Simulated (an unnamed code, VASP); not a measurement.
# Sn: VASP beside the unnamed code

One calculation is typed for both programs; each brings its own data sets. How far apart do they land? The cell is taken from a series of runs on this material, whose earlier steps may have relaxed, scaled, displaced or heated it; both programs get it as it stands.

Method: plane waves, with VASP 6.6.1 beside it; PBEsol, in the unnamed code.

### 1. Set-up

It takes space group I4_1/amd (No. 141, tetragonal). The conventional cell has a = 4.609 Å, b = 4.609 Å, c = 6.605 Å, α = 90.00°, β = 90.00°, γ = 90.00°. Sn has 4 Sn at 2.83 to 2.84 Å nearest. That group holds within 0.01 Å; judged at 0.001 Å it is C2/m (No. 12).

### 2. The unnamed code: zone-centre phonons, PBEsol

The unnamed code runs on its PAW soft_1 files.

Second derivatives magnify differences that forces hide, and they need a tight electronic threshold.

Input file input.yaml:

```yaml
crystal:
  lattice:
    - [0.0, 3.2587844722, 3.3023638726]
    - [3.2587844722, 0.0, 3.3023638726]
    - [3.2587844722, 3.2587844722, 0.0]
  atoms:
    - { symbol: Sn, position: [0.4999910239, 0.4999910239, 0.4998445235] }
    - { symbol: Sn, position: [0.7500089761, 0.7500089761, 0.7501554765] }
kpoints:
  mp_grid: { grid: [12, 12, 12], shift: [0.5, 0.5, 0.5] }
hamiltonian:
  xc: pbesol
  pseudopotentials: { kind: paw, paw: { folder: soft_1 }, xc_functional: pbe }
scf:
  occupations: { method: gaussian, width: 0.015 }
output:
  eigenvalues: true
phonons:
  method: dfpt
```

Launch:

```bash
dft run input.yaml --threads 4 --pin off --max-ram 10240MiB --backend cpu --events-out ev --progress --plain --runs-dir out
```

Numbers of over 12 decimals in the logs are rounded to 6 here.

The program printed:

```text
Engine: dft, aarch64-unknown-linux-gnu
Pseudopotentials: kind: paw
Pseudopotential: Sn, paw, valence charge 14, recommended cutoff 420 eV (normal), soft_1/Sn.paw
Functional definition: PBEsol
  exchange = pbesol_x
  correlation = pbesol_c
Crystal: 2 atoms, lattice volume = 70.140 Å³
Basis set: ecut = 420 eV, 1379 PW (Γ), exchange–correlation on 64×64×64 points (8 copies of the dense FFT grid, shifted against one another)
Bands: 18, of which v1, the nominal top of the filled ones, is band 14 counted from 1 (13 counted from 0)
Symmetry: 4 space group operations
k-points: 864 of 1728 (irreducible under 1 space group operation, time reversal used)
Non-local potential: Sn, projectors of the file, l = 0: 2, l = 1: 2, l = 2: 2, l = 3: 1
PAW form: soft (Blöchl's): semilocal exchange-correlation on the pseudo side does not see the compensation charge
PAW frozen core: Sn, regenerated for the run's functional, and the local potential with it (the file was generated under x = pbe(κ = 0.804, μ = 0.219515), c = pbe(β = 0.066725))
PAW one-centre angular grid: Sn, 590 points (default); XC on 64 Gauss nodes
Initial density: superposition of atomic densities (chi_scale 0.1, normalization cell)
Initial wavefunctions: pseudopotential atomic-orbital guess
Functional: x = pbesol(κ = 0.804, μ = 0.123457), c = pbesol(β = 0.046)
SCF iter   1: F=—  HF=-11899.714959 eV  |F-HF|=—  |Δ(HF+E_count)|=         —  Δρ=2.12e-2  dr2=3.31e-1  ethr=3.10e-3  ⟨swp⟩=6.0  Hψ=86204  notcnv=0
preconditioner: auto → none  [insulator: Δε(μ)=0.039 eV  Ē_g=19.854 eV  σ=0.015 eV  W_gap=0.94  n_scr=14 (ndim 8)  ℏωp=23.5 eV  f_vac=0.007  D(μ)=0.03/eV (n_scr^D=0)  ε∞_Penn≈2.4]
SCF iter   2: F=—  HF=-11899.652771 eV  |F-HF|=—  |Δ(HF+E_count)|=   6.22e-2  Δρ=9.54e-3  dr2=6.13e-2  ethr=1.18e-3  ⟨swp⟩=2.0  Hψ=25882  notcnv=0
SCF iter   3: F=—  HF=-11899.645724 eV  |F-HF|=—  |Δ(HF+E_count)|=   7.05e-3  Δρ=8.38e-4  dr2=3.09e-4  ethr=2.19e-4  ⟨swp⟩=2.7  Hψ=22388  notcnv=0
SCF iter   4: F=—  HF=-11899.645896 eV  |F-HF|=—  |Δ(HF+E_count)|=   1.72e-4  Δρ=3.42e-4  dr2=3.64e-5  ethr=1.10e-6  ⟨swp⟩=2.0  Hψ=30294  notcnv=0
SCF iter   5: F=—  HF=-11899.645900 eV  |F-HF|=—  |Δ(HF+E_count)|=   3.46e-6  Δρ=3.80e-5  dr2=8.71e-7  ethr=1.30e-7  ⟨swp⟩=2.0  Hψ=27649  notcnv=0
SCF iter   6: F=—  HF=-11899.645899 eV  |F-HF|=—  |Δ(HF+E_count)|=   2.54e-7  Δρ=4.68e-6  dr2=1.47e-8  ethr=3.11e-9  ⟨swp⟩=2.0  Hψ=27649  notcnv=0
SCF iter   7: F=—  HF=-11899.645899 eV  |F-HF|=—  |Δ(HF+E_count)|=   1.54e-8  Δρ=1.16e-6  dr2=1.18e-9  ethr=5.25e-11  ⟨swp⟩=3.0  Hψ=29005  notcnv=0
SCF iter   8: F=—  HF=-11899.645899 eV  |F-HF|=—  |Δ(HF+E_count)|=  4.18e-11  Δρ=3.44e-7  dr2=1.18e-10  ethr=4.22e-12  ⟨swp⟩=2.0  Hψ=27649  notcnv=0
SCF iter   9: F=-11899.645899 eV  HF=-11899.645899 eV  |F-HF|=0.00e0  |Δ(HF+E_count)|=  2.00e-11  Δρ=4.10e-8  dr2=1.66e-12  ethr=1.00e-12  ⟨swp⟩=4.9  Hψ=76911  notcnv=0
SCF 1 converged in 9 iterations: F = -11899.645899 eV  dr2 = 1.66e-12
  greatest PAW one-centre occupation: 0.991 electrons in one spin orbital (limit 2), on the Sn atom at site 1 (counted from 0), in its partial waves of l = 2
DFPT response loops at Γ: preconditioner auto → Kerker (q_TF=auto, 2.341 Å⁻¹) (partly filled bands, converged f_vac=0.087); β = 1.00, the filter's whole step (`scf.mixing.beta` (0.50) is not read by the response loops under this deck's `scf.mixing.preconditioner`; to damp them name `kerker` or `kerker_dos`, under which they read `scf.mixing.beta`, and type it under 1.00, their step now; both keys bind the ground state too); Broyden in place of MSR1
SCF converged after 9 iterations
Free energy (F): -11899.645899 eV
Harris-Foulkes:  -11899.645899 eV  (|F-HF|=0.00e0)
Internal energy: -11899.645880 eV  (E = F + TS)
E sigma→0 (E₀):  -11899.645890 eV
Entropy (-TS):   -0.000020 eV (-0.010 meV/atom)
Fermi energy:    7.413457 eV
--- Per-component energies (eV) ---
  E_band       = -257.608934
  E_kinetic    = 336.677945
  E_local      = -2654.232973  (includes V_loc(G=0)·N_el)
  E_nonlocal   = 293.788980
  E_hartree    = 1287.467081
  E_xc         = -248.866527
  E_vxc        = -160.179465  (∫ρ·V_xc dr)
  E_paw        = -8592.626650  (= ΣΔE_a)
  E_vpaw       = -648.598149  (= ΣTr[D̂ρ^β])
  E_aug_tail   = 0.000579  (compensation charges beyond the density's cutoff)
  E_ewald      = -2322.423994
  E_core_change = 0.569679  (= ΣΔE_core)
  E_smearing   = -0.000020  (= −TS)
  E_closure    = 0.000000  (closes the sum)
  Σ components = -11899.645899   (vs F -11899.645899, Δ=0.00e0)
--- Band table (eV; the first three rows and the last of 864) ---
  k-point 0: bands = [... 10 lower, -3.0413, 6.2632, 7.4123, 7.4790, 7.6482, 9.5751, 9.5804, 9.6348]
  k-point 1: bands = [... 10 lower, -2.9533, 5.4694, 7.0247, 7.4146, 8.0216, 9.6705, 9.7033, 10.1772]
  k-point 2: bands = [... 10 lower, -2.7380, 4.3097, 6.6620, 7.1525, 8.0139, 10.0122, 10.1736, 10.9633]
  k-point 863: bands = [... 10 lower, -1.4738, 1.1821, 6.1158, 6.2697, 7.5186, 10.5549, 10.6594, 13.0256]
--- Phonons (Γ-DFPT): 2 representative perturbations + reference, on 864 of 1728 k-points (Σ response iterations 6) ---
  k mesh reduced under 1 symmetry operation, with k and −k counted as one. Each operation leaves every solved perturbation unchanged. A smaller set is not used because it would not reduce the number of displacements times k-points to solve
  ASR residual: 2.513e-5 → 0.000e0 eV/Å²; symmetrization residual: 2.176e-6 eV/Å²
  ASR residual per site (eV/Å²): 2.51e-5 2.51e-5
  Γ frequencies (cm⁻¹): 0.00 0.00 0.00 176.60 182.52 187.05
  non-analytic LO–TO correction: not included (Born effective charges unavailable; polar crystals: no LO–TO splitting at Γ)
```

The job ended after 58 s (4 threads of Arm Neoverse V2, shared host; peak memory 2.9 GiB).

(Continued in part 2 of 3.)

[Lines on the potential files, build, host, timing and source positions are cut from VASP's logs without a mark.]

[Logs are printed without paths, hosts, clocks, repeated set-up lines and the standing remarks that a program may print on its own settings, such as how far it seeks lower states.]

[Hosts, paths, dates, database ids (printed as entryN), source tags and the programs' standing remarks are cut or masked in the printed files.]

[VASP runs that did not converge can be left out without a line of their own.]
